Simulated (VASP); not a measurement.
# SrZn2 (Fm-3m) in VASP: a series of runs

One crystal, SrZn2, is run at these levels: PBE; tasks: single point, relaxation of cell and atoms.

Everything below comes from runs of VASP 6.6.1. Logs are shortened: lines on timing, memory, paths and dates and some standing lists are left out, and cuts for length are marked.

## 1. The cell of the first run

The structure is cubic, space group Fm-3m (No. 225). The conventional cell has a = 7.314 Å, b = 7.314 Å, c = 7.314 Å, α = 90.00°, β = 90.00°, γ = 90.00°. Sr (site symmetry m-3m) has 8 Zn at 3.17 Å as nearest neighbours. Around Zn (site symmetry -43m) lie 4 Sr at 3.17 Å.

The cell was built by a generator and needn't be a form met in nature.

## 2. Single point, PBE (species swapped into the Si2Ni type (Fm-3m, No. 225))

The input, INCAR:

```
SYSTEM = SrZn2
ALGO = Normal ; EDIFF = 1E-6
ENCUT = 520 ; GGA = PE
ISIF = 2 ; ISMEAR = 0
LASPH = .TRUE. ; LCHARG = .TRUE.
LELF = .TRUE. ; LREAL = .FALSE.
LVHAR = .TRUE. ; LWAVE = .FALSE.
NBANDS = 24 ; NELM = 100
PREC = Accurate ; SIGMA = 0.1
```

The input, KPOINTS:

```
k-points
0
G
  12 12 12
  0 0 0
```

The input, POSCAR:

```
SrZn2
1.0
    0.0000000000      3.6569994237      3.6569994237
    3.6569994237      0.0000000000      3.6569994237
    3.6569994237      3.6569994237      0.0000000000
Sr Zn
1 2
Direct
    0.0000000000      0.0000000000      0.0000000000
    0.2500000000      0.2500000000      0.2500000000
    0.7500000000      0.7500000000      0.7500000000
```

Potentials or basis: VASP PAW PBE potentials, release 64 (Sr_sv, Zn).

Started as:

```bash
$ cat potpaw_PBE.64/Sr_sv/POTCAR potpaw_PBE.64/Zn/POTCAR > POTCAR
$ mpirun -np 1 vasp_std > vasp.out
```

OUTCAR:

```text
SYSTEM = SrZn2
   EDIFF = 1E-6
   ENCUT = 520
   GGA = PE
   ISIF = 2
   ISMEAR = 0
   LASPH = .TRUE.
   LREAL = .FALSE.
   NELM = 100
   PREC = Accurate

 ion  position               nearest neighbor table
   1  0.000  0.000  0.000-   3 3.17   3 3.17   3 3.17   2 3.17   2 3.17   2 3.17   3 3.17   2 3.17

   2  0.250  0.250  0.250-   1 3.17   1 3.17   1 3.17   1 3.17
   3  0.750  0.750  0.750-   1 3.17   1 3.17   1 3.17   1 3.17

  LATTYP: Found a face centered cubic cell.
 ALAT       =     7.3139988474

  Lattice vectors:

 A1 = (   0.0000000000,   3.6569994237,   3.6569994237)
 A2 = (   3.6569994237,   0.0000000000,   3.6569994237)
 A3 = (   3.6569994237,   3.6569994237,   0.0000000000)

Analysis of symmetry for initial positions (statically):
=====================================================================
 Subroutine PRICEL returns:
 Original cell was already a primitive cell.

 Routine SETGRP: Setting up the symmetry group for a
 face centered cubic supercell.

 Subroutine GETGRP returns: Found 48 space group operations
 (whereof 48 operations were pure point group operations)
 out of a pool of 48 trial point group operations.

The static configuration has the point symmetry O_h .

Analysis of symmetry for dynamics (positions and initial velocities):
=====================================================================
 Subroutine PRICEL returns:
 Original cell was already a primitive cell.

 Routine SETGRP: Setting up the symmetry group for a
 face centered cubic supercell.

 Subroutine GETGRP returns: Found 48 space group operations
 (whereof 48 operations were pure point group operations)
 out of a pool of 48 trial point group operations.

The dynamic configuration has the point symmetry O_h .

 Subroutine INISYM returns: Found 48 space group operations
 (whereof 48 operations are pure point group operations),
 and found     1 'primitive' translations

----------------------------------------------------------------------------------------

                                     Primitive cell

  volume of cell :      97.8148

  direct lattice vectors                    reciprocal lattice vectors
     0.000000000  3.656999424  3.656999424    -0.136724112  0.136724112  0.136724112
     3.656999424  0.000000000  3.656999424     0.136724112 -0.136724112  0.136724112
     3.656999424  3.656999424  0.000000000     0.136724112  0.136724112 -0.136724112

  length of vectors
     5.171778183  5.171778183  5.171778183     0.236813109  0.236813109  0.236813109

  position of ions in fractional coordinates (direct lattice)
     0.000000000  0.000000000  0.000000000
     0.250000000  0.250000000  0.250000000
     0.750000000  0.750000000  0.750000000

  ion indices of the primitive-cell ions
   primitive index   ion index
                 1           1
                 2           2
                 3           3

----------------------------------------------------------------------------------------

 KPOINTS: k-points

Automatic generation of k-mesh.
 Grid dimensions read from file:
 generate k-points for:   12   12   12

 Generating k-lattice:

  Cartesian coordinates                     Fractional coordinates (reciprocal lattice)
    -0.011393676  0.011393676  0.011393676     0.083333333  0.000000000  0.000000000
     0.011393676 -0.011393676  0.011393676     0.000000000  0.083333333  0.000000000
     0.011393676  0.011393676 -0.011393676     0.000000000  0.000000000  0.083333333

  Length of vectors
     0.019734426  0.019734426  0.019734426

  Shift w.r.t. Gamma in fractional coordinates (k-lattice)
     0.000000000  0.000000000  0.000000000

 Subroutine IBZKPT returns following result:
 ===========================================

 Found     72 irreducible k-points:

 Following reciprocal coordinates:
            Coordinates               Weight
  0.000000  0.000000  0.000000      1.000000
  0.083333  0.000000  0.000000      8.000000
  0.166667  0.000000  0.000000      8.000000
  0.250000  0.000000  0.000000      8.000000
  0.333333  0.000000  0.000000      8.000000
  0.416667  0.000000  0.000000      8.000000
[... 16 lines left out ...]
  0.500000  0.166667  0.000000     24.000000
 -0.416667  0.166667  0.000000     24.000000
 [... further k-points ...]
   k-points           NKPTS =     72   k-points in BZ     NKDIM =     72   number of bands    NBANDS=     24
   number of dos      NEDOS =    301   number of ions     NIONS =      3
   total plane-waves  NPLWV =  64000
   dimension x,y,z NGX =    40 NGY =   40 NGZ =   40
   dimension x,y,z NGXF=    80 NGYF=   80 NGZF=   80
   ions per type =               1   2
   NGX,Y,Z   is equivalent  to a cutoff of  12.86, 12.86, 12.86 a.u.
   NGXF,Y,Z  is equivalent  to a cutoff of  25.72, 25.72, 25.72 a.u.
 SYSTEM =  SrZn2
   PREC   = accura    normal or accurate (medium, high low for compatibility)
   ISTART =      0    job   : 0-new  1-cont  2-samecut
   ICHARG =      2    charge: 1-file 2-atom 10-const
   ISPIN  =      1    spin polarized calculation?
   LNONCOLLINEAR =      F non collinear calculations
   LSORBIT =      F    spin-orbit coupling
   LASPH  =      T    aspherical Exc in radial PAW
   ENCUT  =  520.0 eV  38.22 Ry    6.18 a.u.   9.62  9.62  9.62*2*pi/ulx,y,z
   NELM   =    100;   NELMIN=  2; NELMDL= -5     # of ELM steps
   EDIFF  = 0.1E-05   stopping-criterion for ELM
   LREAL  =      F    real-space projection
   EDIFFG = 0.1E-04   stopping-criterion for IOM
   NSW    =      0    number of steps for IOM
   IBRION =     -1    ionic relax: 0-MD 1-quasi-New 2-CG
   NFREE  =      0    steps in history (QN), initial steepest desc. (CG)
   ISIF   =      2    stress and relaxation
   ISYM   =      2    0-nonsym 1-usesym 2-fastsym
   POTIM  = 0.5000    time-step for ionic-motion
   TEBEG  =    0.0;   TEEND  =   0.0 temperature during run
   PSTRESS=    0.0 pullay stress
   NELECT =      34.0000    total number of electrons
   NUPDOWN=      -1.0000    fix difference up-down
   EMIN   =  10.00;   EMAX   =-10.00  energy-range for DOS
   EFERMI =   0.00;   METHOD = LEGACY
   ISMEAR =     0;   SIGMA  =   0.10  broadening in eV -4-tet -1-fermi 0-gaus
   EFERMI_NEDOS =   21; number of points for ismear=-14 and -15
   IALGO  =     38    algorithm
   IMIX   =      4    mixing-type and parameters
     AMIX     =   0.40;   BMIX     =  1.00
     AMIX_MAG =   1.60;   BMIX_MAG =  1.00
  volume/ion in A,a.u.               =      32.60       220.03
  Fermi-wavevector in a.u.,A,eV,Ry     =   1.151064  2.175196 18.027025  1.324949
  Thomas-Fermi vector in A             =   2.287724
   LORBIT       =      0    0 simple, 1 ext, 2 COOP (PROOUT), +10 PAW based schemes
   GGA     = PE    functional components
   LHFCALC =     F    Hartree Fock is set to
   AEXX    =    0.0000 exact exchange contribution
   IVDW    =     0    specifies the selected vdW correction
   LEPSILON=     F    determine dielectric tensor
   LRPA    =     F    only Hartree local field effects (RPA)
 non-spin polarized calculation
 Gauss-broadening in eV      SIGMA  =   0.10
  energy-cutoff  :      520.00
  volume of cell :       97.81
 maximum number of plane-waves:      2685
   NGX = 19   NGY = 19   NGZ = 19

 number of electron      33.9999999 magnetization

 Free energy of the ion-electron system (eV)
  ---------------------------------------------------
  ext. energy  EPLUGINS =         0.00000000
  ---------------------------------------------------
  free energy    TOTEN  =        -3.04495491 eV

  energy without entropy =       -3.02681863  energy(sigma->0) =       -3.03588677

 E-fermi :   1.0380     XC(G=0):  -8.3430

 val. band max:        1.0375857057   @ k =   0.3333   0.2500   0.0833
 cond. band min:       1.0381826714   @ k =   0.2500   0.1667   0.0833
 fundamental gap:      0.0005969658
 Fermi energy:         1.0380350594

 k-point     1 :       0.0000    0.0000    0.0000
  band No.  band energies     occupation
      1     -34.9552      2.00000
      2     -16.9976      2.00000
      3     -16.9976      2.00000
      4     -16.9976      2.00000
      5      -6.3268      2.00000
      6      -6.3268      2.00000
[... 16 lines left out ...]
     23       5.9525      0.00000
     24       5.9525      0.00000

 k-point     2 :       0.0833    0.0000    0.0000
  band No.  band energies     occupation
      1     -34.9551      2.00000
      2     -17.0001      2.00000
      3     -16.9979      2.00000
      4     -16.9979      2.00000
      5      -6.3230      2.00000
      6      -6.3230      2.00000
[... 16 lines left out ...]
     23       6.1536      0.00000
     24       6.1536      0.00000

 k-point     3 :       0.1667    0.0000    0.0000
  band No.  band energies     occupation
      1     -34.9549      2.00000
      2     -17.0072      2.00000
      3     -16.9988      2.00000
      4     -16.9988      2.00000
      5      -6.3119      2.00000
      6      -6.3119      2.00000
[... 16 lines left out ...]
     23       5.9629      0.00000
     24       6.2883      0.00000

 k-point     4 :       0.2500    0.0000    0.0000
  band No.  band energies     occupation
      1     -34.9546      2.00000
      2     -17.0167      2.00000
      3     -17.0001      2.00000
      4     -17.0001      2.00000
      5      -6.2943      2.00000
      6      -6.2943      2.00000
[... 16 lines left out ...]
     23       5.8069      0.00000
     24       5.8991      0.00000

 k-point     5 :       0.3333    0.0000    0.0000
  band No.  band energies     occupation
      1     -34.9543      2.00000
      2     -17.0262      2.00000
      3     -17.0013      2.00000
      4     -17.0013      2.00000
      5      -6.2715      2.00000
      6      -6.2715      2.00000
[... 16 lines left out ...]
     23       5.3589      0.00000
     24       5.3589      0.00000

 k-point     6 :       0.4167    0.0000    0.0000
  band No.  band energies     occupation
      1     -34.9541      2.00000
      2     -17.0330      2.00000
      3     -17.0022      2.00000
      4     -17.0022      2.00000
      5      -6.2501      2.00000
      6      -6.2453      2.00000
[... 16 lines left out ...]
     23       4.8594      0.00000
     24       4.8595      0.00000
[... 379 lines left out ...]
 k-point    21 :       0.3333    0.1667    0.0000
  band No.  band energies     occupation
      1     -34.9543      2.00000
      2     -17.0213      2.00000
      3     -17.0040      2.00000
      4     -17.0034      2.00000
      5      -6.3027      2.00000
      6      -6.2778      2.00000
[... 16 lines left out ...]
     23       5.0840      0.00000
     24       5.7181      0.00000

 k-point    22 :       0.4167    0.1667    0.0000
  band No.  band energies     occupation
      1     -34.9541      2.00000
      2     -17.0279      2.00000
      3     -17.0063      2.00000
      4     -17.0043      2.00000
      5      -6.2854      2.00000
      6      -6.2714      2.00000
[... 16 lines left out ...]
     23       4.7013      0.00000
     24       5.5012      0.00000

 k-point    23 :       0.5000    0.1667    0.0000
  band No.  band energies     occupation
      1     -34.9540      2.00000
      2     -17.0318      2.00000
      3     -17.0084      2.00000
      4     -17.0044      2.00000
      5      -6.2643      2.00000
      6      -6.2607      2.00000
[... 16 lines left out ...]
     23       4.7464      0.00000
     24       5.2052      0.00000

 k-point    24 :      -0.4167    0.1667    0.0000
  band No.  band energies     occupation
      1     -34.9540      2.00000
      2     -17.0320      2.00000
      3     -17.0096      2.00000
      4     -17.0038      2.00000
      5      -6.2606      2.00000
      6      -6.2468      2.00000
[... 16 lines left out ...]
     23       4.9209      0.00000
     24       5.0661      0.00000

 [... further k-points ...]
[... 5 lines left out ...]
  --------------------------------------------------------------------------------------
  -------------------------------------------------------------------------------------
  Total        0.0493173      0.0493173      0.0493173      0.0000000     -0.0000000      0.0000000
  in kB        0.8078030      0.8078030      0.8078030      0.0000000     -0.0000000      0.0000000
  external PRESSURE =       0.8078030 kB  Pullay stress =       0.0000000 kB

 VOLUME and BASIS-vectors are now :
 -----------------------------------------------------------------------------
  energy-cutoff  :      520.00
  volume of cell :       97.81
      direct lattice vectors                 reciprocal lattice vectors
     0.000000000  3.656999424  3.656999424    -0.136724112  0.136724112  0.136724112
     3.656999424  0.000000000  3.656999424     0.136724112 -0.136724112  0.136724112
     3.656999424  3.656999424  0.000000000     0.136724112  0.136724112 -0.136724112

 POSITION                                       TOTAL-FORCE (eV/Angst)
 -----------------------------------------------------------------------------------
      0.00000      0.00000      0.00000        -0.000000      0.000000     -0.000000
      1.82850      1.82850      1.82850         0.000000     -0.000000     -0.000000
      5.48550      5.48550      5.48550         0.000000      0.000000      0.000000
 -----------------------------------------------------------------------------------
    total drift:                               -0.000000     -0.000000      0.000000

  FREE ENERGIE OF THE ION-ELECTRON SYSTEM (eV)
  ---------------------------------------------------
  free  energy   TOTEN  =        -3.0449549085 eV

  energy  without entropy=       -3.0268186263  energy(sigma->0) =       -3.03588677
```

Wall time 82 s (1 thread of Intel Xeon 6975P-C (Granite Rapids), shared host); peak memory 0.34 GiB.

What came out:

```yaml
Free_energy: -3.0450 eV
Pressure: 0.1 GPa
Band_gap_on_the_k_mesh: none (metal or under the smearing width)
```

## 3. Relaxation of cell and atoms, PBE (species swapped into the Si2Ni type (Fm-3m, No. 225))

The input, INCAR:

```
SYSTEM = SrZn2
ALGO = Normal
EDIFF = 1E-6
EDIFFG = -0.01
ENCUT = 600
GGA = PE
IBRION = 2
ISIF = 3
ISMEAR = 0
LASPH = .True.
LCHARG = .False.
LREAL = .False.
LWAVE = .False.
NELM = 100
NSW = 100
PREC = Accurate
SIGMA = 0.1
```

The input, KPOINTS:

```
k-points
0
Gamma
  12 12 12
  0 0 0
```

The input, POSCAR:

```
SrZn2
1.0
    0.0000000000      3.6548766705      3.6548766705
    3.6548766705      0.0000000000      3.6548766705
    3.6548766705      3.6548766705      0.0000000000
Sr Zn
1 2
Direct
    0.0000000000      0.0000000000      0.0000000000
    0.2500000000      0.2500000000      0.2500000000
    0.7500000000      0.7500000000      0.7500000000
```

Potentials or basis: VASP PAW PBE potentials, release 64 (Sr_sv, Zn).

Started as:

```bash
$ cat potpaw_PBE.64/Sr_sv/POTCAR potpaw_PBE.64/Zn/POTCAR > POTCAR
$ mpirun -np 1 vasp_std > vasp.out
```

Wall time 3.2 min (1 thread of Intel Xeon 6975P-C (Granite Rapids), shared host); peak memory 0.39 GiB.

The run converged. Its results:

- Free energy: -3.0444 eV
- Relaxed volume: 32.64 Å³/atom
- Relaxed cell: a = 5.173 Å, b = 5.173 Å, c = 5.173 Å, α = 60.00°, β = 60.00°, γ = 60.00°
- Space group after relaxing (to 0.05 Å): Fm-3m (No. 225)
- Energy gained by relaxing: 0.0 meV/atom
- Ionic steps: 2
- Pressure after relaxing: 0.0 GPa
- Band gap on the k mesh: none (metal or under the smearing width)

Step by step:
| step | energy change (eV) | largest force (eV/Å) | pressure (GPa) | volume (Å³) |
| --- | --- | --- | --- | --- |
| 1 | 0.0000 | 0.0000 | 0.09 | 97.64 |
| 2 | -0.0001 | 0.0000 | 0.05 | 97.91 |

Final structure:
```xyz
3
Lattice="0.0000 3.6582 3.6582 3.6582 0.0000 3.6582 3.6582 3.6582 0.0000" Properties=species:S:1:pos:R:3 pbc="T T T"
Sr    7.3163    7.3163    7.3163
Zn    1.8291    1.8291    1.8291
Zn    5.4873    5.4873    5.4873
```

Levels at points of the mesh, in eV from the Fermi level:
```csv
k point,band 13,band 14,band 15,band 16,band 17,band 18,band 19,band 20,band 21
"(0.00, 0.00, 0.00)",-7.14,-7.14,-6.00,-0.64,-0.01,-0.01,-0.01,3.10,3.10
"(0.50, 0.00, 0.00)",-7.24,-7.24,-4.35,-3.71,0.56,0.56,1.79,2.36,2.52
"(0.50, 0.50, 0.00)",-7.21,-7.14,-3.77,-3.01,-1.86,0.47,0.47,2.65,2.98
```
